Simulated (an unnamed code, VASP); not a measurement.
**NiO2 in two plane-wave programs**

One calculation is typed for both programs; each brings its own data sets and cutoff. How far apart do they land? The cell is taken from a series of runs on this material, whose earlier steps may have relaxed or scaled it; both programs get it as it stands.

Main program and level: unnamed code; plane waves, with VASP 6.6.1 beside it; single point at PBEsol, DFT+U and single point at PBEsol with D3(BJ), DFT+U.

**1. Starting point**

The cell holds 3 atoms: 2 O and 1 Ni. Its edges and angles: a = 2.770 Å, b = 2.770 Å, c = 16.881 Å, α = 90.0°, β = 90.0°, γ = 120.0°. It derives from NiO2. As first built, before any earlier steps moved the atoms: kind sheets cut from a layered crystal; sheets 1. Vacuum lies along c.

Structure file:

```cif
data_structure
_symmetry_space_group_name_H-M 'P 1'
_symmetry_Int_Tables_number 1
_cell_length_a 2.7697
_cell_length_b 2.7697
_cell_length_c 16.8805
_cell_angle_alpha 90.000
_cell_angle_beta 90.000
_cell_angle_gamma 120.000
_cell_volume 112.14
loop_
_atom_site_label
_atom_site_type_symbol
_atom_site_fract_x
_atom_site_fract_y
_atom_site_fract_z
_atom_site_occupancy
O1 O 0.33333 0.66667 0.55629 1
O2 O 0.66667 0.33333 0.44371 1
Ni3 Ni 0.00000 0.00000 0.50000 1
```

**2. The unnamed code: single point, PBEsol, DFT+U**

The unnamed code runs on its default PAW (the set named soft_2) files.

With cell and atoms fixed, the geometry can't cause a difference; cores, projectors, grids and the points listed under the comparison can.

input.yaml reads:

```yaml
crystal:
  lattice:
    - [2.7696742781, 3.0e-10, 0.0]
    - [-1.3848371393, 2.3986082849, 0.0]
    - [0.0, 0.0, 16.8805057927]
  atoms:
    - { symbol: O, position: [0.3333333333, 0.6666666667, 0.5562860359] }
    - { symbol: Ni, position: [0.0, 0.0, 0.5], spin: 1.0 }
    - { symbol: O, position: [0.6666666667, 0.3333333333, 0.4437139641] }
magnetization:
  spin_polarized: true
kpoints:
  mp_grid: { grid: [18, 18, 1] }
scf:
  occupations: { method: fermi_dirac, width: 0.05 }
  n_extra_bands: 8
hamiltonian:
  xc: pbesol
  pseudopotentials: { kind: paw }
  hubbard: [{ species: Ni, l: d, u_eff: 6.2 }]
output:
  forces: true
  write_potential: true
  volumetric_format: []
  efg: { contact_densities: true }
  dos:
    projected: true
    de: 0.05
    e_range: [-30, 12]
    method: { smearing: { sigma: 0.15, scheme: gaussian } }
  eigenstates:
    kpoints:
      - [0.33333333, 0.33333333, 0.0]
      - [0.31666667, 0.31666667, 0.0]
      - [0.3, 0.3, 0.0]
      - [0.28333333, 0.28333333, 0.0]
      - [0.26666667, 0.26666667, 0.0]
      - [0.25, 0.25, 0.0]
      - [0.23333333, 0.23333333, 0.0]
      - [0.21666667, 0.21666667, 0.0]
      - [0.2, 0.2, 0.0]
      - [0.18333333, 0.18333333, 0.0]
      - [0.16666667, 0.16666667, 0.0]
      - [0.15, 0.15, 0.0]
      - [0.13333333, 0.13333333, 0.0]
      - [0.11666667, 0.11666667, 0.0]
      - [0.1, 0.1, 0.0]
      - [0.08333333, 0.08333333, 0.0]
      - [0.06666667, 0.06666667, 0.0]
      - [0.05, 0.05, 0.0]
      - [0.03333333, 0.03333333, 0.0]
      - [0.01666667, 0.01666667, 0.0]
      - [0.0, 0.0, 0.0]
      - [0.02777778, 0.0, 0.0]
      - [0.05555556, 0.0, 0.0]
      - [0.08333333, 0.0, 0.0]
      - [0.11111111, 0.0, 0.0]
      - [0.13888889, 0.0, 0.0]
      - [0.16666667, 0.0, 0.0]
      - [0.19444444, 0.0, 0.0]
      - [0.22222222, 0.0, 0.0]
      - [0.25, 0.0, 0.0]
      - [0.27777778, 0.0, 0.0]
      - [0.30555556, 0.0, 0.0]
      - [0.33333333, 0.0, 0.0]
      - [0.36111111, 0.0, 0.0]
      - [0.38888889, 0.0, 0.0]
      - [0.41666667, 0.0, 0.0]
      - [0.44444444, 0.0, 0.0]
      - [0.47222222, 0.0, 0.0]
      - [0.5, 0.0, 0.0]
      - [0.48333333, 0.03333333, 0.0]
      - [0.46666667, 0.06666667, 0.0]
      - [0.45, 0.1, 0.0]
      - [0.43333333, 0.13333333, 0.0]
      - [0.41666667, 0.16666667, 0.0]
      - [0.4, 0.2, 0.0]
      - [0.38333333, 0.23333333, 0.0]
      - [0.36666667, 0.26666667, 0.0]
      - [0.35, 0.3, 0.0]
    e_range: [-8.0, 4.0]
    unfold:
      supercell_matrix: [[1, 0, 0], [0, 1, 0], [0, 0, 1]]
      layers:
        axis: 3
        edges: [0.20734, 0.41468, 0.42949, 0.57051, 0.58532, 0.79266]
```

Started as:

```
$ dft run input.yaml --threads 2 --pin off --max-ram 4096MiB --backend cpu --events-out ev --progress --plain --runs-dir out
```

Numbers of over 12 decimals in the logs are rounded to 6 here.

What it wrote:

```text
O: projections on atomic orbitals take those of the free atom [He] 2s2 2p4, of charge +0.00 (hamiltonian.pseudopotentials.projection_atoms); the dataset's partial waves leave at most 1.9e-8 of an orbital's norm unspanned inside its sphere
Ni: projections on atomic orbitals take those of the free atom [Ne] 3s2 3p6 3d8 4s2, of charge +0.00 (hamiltonian.pseudopotentials.projection_atoms); the dataset's partial waves leave at most 1.6e-6 of an orbital's norm unspanned inside its sphere
scf.n_extra_bands = 8 over 15 filled bands (N_el = 30.0): the run solves 23 bands
Engine: dft, aarch64-unknown-linux-gnu
Pseudopotentials: kind: paw
Pseudopotential: O, paw, valence charge 6, recommended cutoff 420 eV (normal), O.paw
Pseudopotential: Ni, paw, valence charge 18, recommended cutoff 420 eV (normal), Ni.paw
Functional definition: PBEsol
  exchange = pbesol_x
  correlation = pbesol_c
Crystal: 3 atoms, lattice volume = 112.143 Å³
Basis set: ecut = 420 eV, 2217 PW (Γ), exchange–correlation on 40×40×240 points (8 copies of the dense FFT grid, shifted against one another)
Bands: 23, of which v1, the nominal top of the filled ones, is band 15 counted from 1 (14 counted from 0)
Symmetry: 12 space group operations
Space group: P-3m1 (ITA 164), of the structure as read, at distance tolerance 4.8e-5 Å
Magnetic group: BNS 164.85 (UNI 1315), of the structure as read, at distance tolerance 4.8e-5 Å
k-points: 37 of 324
Non-local potential: O, projectors of the file, l = 0: 2, l = 1: 2, l = 2: 1
Non-local potential: Ni, projectors of the file, l = 0: 3, l = 1: 2, l = 2: 3, l = 3: 1
PAW form: soft (Blöchl's): semilocal exchange-correlation on the pseudo side does not see the compensation charge
PAW frozen core: O, regenerated for the run's functional, and the local potential with it (the file was generated under x = pbe(κ = 0.804, μ = 0.219515), c = pbe(β = 0.066725))
PAW frozen core: Ni, regenerated for the run's functional, and the local potential with it (the file was generated under x = pbe(κ = 0.804, μ = 0.219515), c = pbe(β = 0.066725))
PAW one-centre angular grid: O, 110 points (default); XC on 64 Gauss nodes
PAW one-centre angular grid: Ni, 590 points (default); XC on 64 Gauss nodes
Initial density: superposition of atomic densities (neutral atoms: chi_scale 0, normalization atom)
Starting moments: Σ|m| = 1 μB on 1 of 3 sites
Initial wavefunctions: pseudopotential atomic-orbital guess
Functional: x = pbesol(κ = 0.804, μ = 0.123457), c = pbesol(β = 0.046)
SCF iter   1: F=—  HF=-6919.506190 eV  |F-HF|=—  |Δ(HF+E_count)|=         —  Δρ=4.72e-2 (↑4.72e-2 ↓3.94e-2)  dr2=2.63e0  dr2_m=7.80e-1  M=0.012 μB ∫|m|=0.655 μB  β_m=0.30  ethr=3.10e-3  ⟨swp⟩=6.9  Hψ=9315  notcnv=0  defer=9
preconditioner: auto → none  [insulator: Δε(μ)=0.263 eV  Ē_g=16.370 eV  σ=0.050 eV  W_gap=0.86  n_scr=10 (ndim 8)  ℏωp=16.4 eV  f_vac=0.718  D(μ)=0.24/eV (n_scr^D=2)  ε∞_Penn≈2.0]
SCF iter   2: F=—  HF=-6920.161000 eV  |F-HF|=—  |Δ(HF+E_count)|=   6.55e-1  Δρ=4.76e-2 (↑1.84e-2 ↓4.76e-2)  dr2=2.61e0  dr2_m=4.29e-1  M=0.000 μB ∫|m|=0.606 μB  β_m=0.30  ethr=3.10e-3  ⟨swp⟩=3.6  Hψ=4190  notcnv=0  defer=110
SCF iter   3: F=—  HF=-6920.232978 eV  |F-HF|=—  |Δ(HF+E_count)|=   7.20e-2  Δρ=2.99e-2 (↑2.99e-2 ↓1.98e-2)  dr2=8.52e-1  dr2_m=2.36e-1  M=0.000 μB ∫|m|=0.589 μB  β_m=0.30  ethr=3.10e-3  ⟨swp⟩=3.2  Hψ=3653  notcnv=0  defer=113
SCF iter   4: F=—  HF=-6920.364510 eV  |F-HF|=—  |Δ(HF+E_count)|=   1.32e-1  Δρ=1.30e-2 (↑1.19e-2 ↓1.30e-2)  dr2=2.82e-2  dr2_m=1.23e-1  M=0.000 μB ∫|m|=0.574 μB  β_m=0.30  ethr=2.84e-3  ⟨swp⟩=2.3  Hψ=2673  notcnv=0  defer=112
SCF iter   5: F=—  HF=-6920.462688 eV  |F-HF|=—  |Δ(HF+E_count)|=   9.82e-2  Δρ=8.96e-3 (↑8.96e-3 ↓7.42e-3)  dr2=5.18e-3  dr2_m=6.74e-2  M=0.000 μB ∫|m|=0.560 μB  β_m=0.30  ethr=9.39e-5  ⟨swp⟩=2.6  Hψ=3133  notcnv=0  defer=107
SCF iter   6: F=—  HF=-6920.520863 eV  |F-HF|=—  |Δ(HF+E_count)|=   5.82e-2  Δρ=7.46e-3 (↑7.46e-3 ↓5.09e-3)  dr2=1.04e-2  dr2_m=3.90e-2  M=0.000 μB ∫|m|=0.544 μB  β_m=0.30  ethr=1.73e-5  ⟨swp⟩=2.9  Hψ=2685  notcnv=0  defer=107
SCF iter   7: F=—  HF=-6920.557859 eV  |F-HF|=—  |Δ(HF+E_count)|=   3.70e-2  Δρ=8.53e-3 (↑2.84e-3 ↓8.53e-3)  dr2=6.67e-2  dr2_m=2.21e-2  M=0.000 μB ∫|m|=0.530 μB  β_m=0.30  ethr=1.73e-5  ⟨swp⟩=3.4  Hψ=3974  notcnv=0  defer=107
SCF iter   8: F=—  HF=-6920.564131 eV  |F-HF|=—  |Δ(HF+E_count)|=   6.27e-3  Δρ=5.22e-3 (↑5.22e-3 ↓2.51e-3)  dr2=9.63e-3  dr2_m=1.44e-2  M=0.000 μB ∫|m|=0.514 μB  β_m=0.30  ethr=1.73e-5  ⟨swp⟩=2.7  Hψ=4182  notcnv=0  defer=108
Mixer restart at iter 8: flushing history
spin-set hold released at iteration 8 (site moments contracting): the magnetisation degrees of freedom join the quasi-Newton model from the next iteration; the mixer history was flushed
[...]
SCF iter  17: F=—  HF=-6920.592153 eV  |F-HF|=—  |Δ(HF+E_count)|=   1.89e-3  Δρ=2.14e-4 (↑2.14e-4 ↓9.65e-5)  dr2=6.15e-5  dr2_m=9.03e-6  M=0.000 μB ∫|m|=0.045 μB  β_m=0.96  ethr=9.72e-8  ⟨swp⟩=4.3  Hψ=4205  notcnv=0  defer=108
SCF iter  18: F=—  HF=-6920.592220 eV  |F-HF|=—  |Δ(HF+E_count)|=   6.66e-5  Δρ=6.69e-5 (↑6.69e-5 ↓4.58e-5)  dr2=5.09e-6  dr2_m=1.73e-6  M=0.000 μB ∫|m|=0.013 μB  β_m=0.98  ethr=9.72e-8  ⟨swp⟩=3.0  Hψ=3406  notcnv=0  defer=106
SCF iter  19: F=—  HF=-6920.592228 eV  |F-HF|=—  |Δ(HF+E_count)|=   7.68e-6  Δρ=4.32e-5 (↑4.15e-5 ↓4.32e-5)  dr2=3.85e-6  dr2_m=4.34e-7  M=0.000 μB ∫|m|=0.002 μB  β_m=0.88  ethr=1.70e-8  ⟨swp⟩=2.8  Hψ=2994  notcnv=0  defer=106
SCF iter  20: F=—  HF=-6920.592227 eV  |F-HF|=—  |Δ(HF+E_count)|=   6.93e-7  Δρ=1.65e-5 (↑1.32e-5 ↓1.65e-5)  dr2=3.11e-7  dr2_m=1.96e-7  M=-0.000 μB ∫|m|=0.004 μB  β_m=0.91  ethr=1.28e-8  ⟨swp⟩=2.5  Hψ=2769  notcnv=0  defer=106
iter 21 did not close the SCF: its close was put off for a magnetic moment that had not settled (scf_convergence_deferred on its scf_iter line)
SCF iter  21: F=-6920.592228 eV  HF=-6920.592228 eV  |F-HF|=1.09e-8  |Δ(HF+E_count)|=   5.51e-7  Δρ=6.59e-6 (↑6.59e-6 ↓5.93e-6)  dr2=3.80e-8  dr2_m=3.04e-8  M=-0.000 μB ∫|m|=0.002 μB  β_m=0.88  ethr=3.33e-10  ⟨swp⟩=16.6  Hψ=15140  notcnv=0
iter 22 did not close the SCF: its close was put off for a magnetic moment that had not settled (scf_convergence_deferred on its scf_iter line)
SCF iter  22: F=-6920.592228 eV  HF=-6920.592228 eV  |F-HF|=3.51e-9  |Δ(HF+E_count)|=   1.33e-7  Δρ=1.34e-6 (↑1.34e-6 ↓1.32e-6)  dr2=5.29e-9  dr2_m=1.61e-10  M=-0.000 μB ∫|m|=0.000 μB  β_m=0.91  ethr=1.27e-10  ⟨swp⟩=8.8  Hψ=12372  notcnv=0
SCF iter  23: F=-6920.592228 eV  HF=-6920.592228 eV  |F-HF|=1.63e-10  |Δ(HF+E_count)|=  1.39e-10  Δρ=3.33e-7 (↑3.33e-7 ↓2.31e-7)  dr2=2.01e-10  dr2_m=1.73e-11  M=0.000 μB ∫|m|=0.000 μB  ethr=1.76e-11  ⟨swp⟩=6.9  Hψ=9317  notcnv=0
SCF 1 converged in 23 iterations: F = -6920.592228 eV  dr2 = 2.01e-10
  greatest PAW one-centre occupation: 1.000 electrons in one spin orbital (limit 2), on the Ni atom at site 1 (counted from 0), in its partial waves of l = 1
WARN: the starting moments were not kept: the SCF closed with an absolute magnetisation of 2.2e-5 μB, where they sum to 1 μB in size (1 site). That is at most 0.1 of that sum. Measured as dr2_m measures the in/out step, that magnetisation stands 4.4e-10 eV from none, at or under the dr2_threshold of 1.0e-7 eV: it is no larger than a step whose dr2_m would equal this threshold. The system may hold no moment; this SCF  [...]
WARN: The output density's exchange-correlation potential varies sharply where the density is thin. Do not read a vacuum level from v_tot or v_xc, or from such a field of the output density. On a cell that repeats whose density bears no net charge and no dipole along the vacuum's axis use v_es (v_loc + v_h of the components); under efield.dipole_correction with no amplitude use v_es + v_field, which holds any externa [...]
NSCF: frozen V_eff on 48 k-points
SCF converged after 23 iterations
Magnetization: 0.0000 μB (15.0000 up, 15.0000 down)
Absolute magnetization: 0.0000 μB (∫|ρ↑−ρ↓|, with the PAW one-centre terms)
Spin contamination: 0.0000 ħ² per cell (⟨S²⟩ above its minimum at these occupations)
Per-site moments (μB) at R_I (Å): [(-4.543347963992447e-6, 0.767271), (1.076328212521059e-5, 0.767271), (-4.54334796397561e-6, 0.767271)]
Free energy (F): -6920.592228 eV
Harris-Foulkes:  -6920.592228 eV  (|F-HF|=1.63e-10)
Internal energy: -6920.592228 eV  (E = F + TS)
E sigma→0 (E₀):  -6920.592228 eV
Fermi energy:    -3.594806 eV
--- Per-component energies (eV) ---
  E_band       = -848.315148
  E_kinetic    = 624.183065
  E_local      = -29393.484036  (includes V_loc(G=0)·N_el)
  E_nonlocal   = 725.292511
  E_hartree    = 14042.394398
  E_xc         = -228.811589
  E_vxc        = -294.447549  (∫ρ·V_xc dr)
  E_hubbard    = 3.173676  (on-site DFT+U / exact-exchange correction)
  E_vhub       = -19.076204  (the Hubbard potential's part of the band-sum identity)
  E_paw        = -1888.953515  (= ΣΔE_a)
  E_vpaw       = -575.577845  (= ΣTr[D̂ρ^β])
  E_aug_tail   = 0.004839  (compensation charges beyond the density's cutoff)
  E_ewald      = 9195.340557
  E_core_change = 0.267865  (= ΣΔE_core)
  E_smearing   = -0.000000  (= −TS)
  E_closure    = -0.000000  (closes the sum)
  Σ components = -6920.592228   (vs F -6920.592228, Δ=0.00e0)
--- Forces (eV/Å), atoms counted from 1 ---
  atom   1  O     -0.00000000     0.00000000     0.00602825
  atom   2  Ni    -0.00000000     0.00000000     0.00000000
  atom   3  O      0.00000000    -0.00000000    -0.00602825
  max |Σ_I F_I| component: 5.07e-28 eV/Å
--- PAW observables at the nuclei: V_zz in 10²¹ V/m², potentials from the cell's mean, atoms counted from 1 ---
  atom   1  O  V_zz =    -3.707085   η = 0.0000   by run symmetry: allowed
            electrostatic potential = -609.980971 V   contact ρ = 2147.361174 e/Å³   contact ρ_s (e/Å³): all electrons +0.000016, valence +0.000007
  atom   2  Ni V_zz =    -2.510523   η = 0.0000   by run symmetry: allowed
            electrostatic potential = -3553.293590 V   contact ρ = 130131.009059 e/Å³   contact ρ_s (e/Å³): all electrons -0.000003, valence +0.000031
  atom   3  O  V_zz =    -3.707085   η = 0.0000   by run symmetry: allowed
            electrostatic potential = -609.980971 V   contact ρ = 2147.361174 e/Å³   contact ρ_s (e/Å³): all electrons +0.000016, valence +0.000007
--- Band table (eV; the first three rows and the last of 74) ---
  k-point 0 ↑: bands = [... 11 lower, -5.3251, -5.2133, -4.8142, -4.8142, -1.4896, -1.4896, 3.5276, 4.0425, ... 4 higher]
  k-point 1 ↑: bands = [... 11 lower, -5.4427, -5.1442, -4.8231, -4.8164, -1.6008, -1.5101, 3.6296, 4.1192, ... 4 higher]
  k-point 2 ↑: bands = [... 11 lower, -5.7380, -4.9745, -4.8544, -4.8365, -1.8985, -1.5624, 3.9204, 4.3468, ... 4 higher]
  k-point 36 ↓: bands = [... 11 lower, -7.7023, -6.6779, -5.7732, -5.7732, -2.2247, -2.2247, 10.8763, 10.9944, ... 4 higher]
Occupation matrices written to <dir>
```

Wall time 23 s (2 threads of Arm Neoverse V1, shared host); peak memory 0.53 GiB.

In the SCF lines HF is the Harris–Foulkes energy and dr2 the Hartree energy of the density residual, in eV; the loop may stop once dr2 is under the threshold and the program's other checks hold. Hψ counts applications of the Hamiltonian.

(Part 1 of 2 ends here.)

[Lines on the potential files, build, host, timing and source positions are cut from VASP's logs without a mark.]

[Logs are printed without paths, hosts, clocks, repeated set-up lines and the standing remarks that a program may print on its own settings, such as how far it seeks lower states.]

[Hosts, paths, dates, database ids (printed as entryN), source tags and the programs' standing remarks are cut or masked in the printed files.]
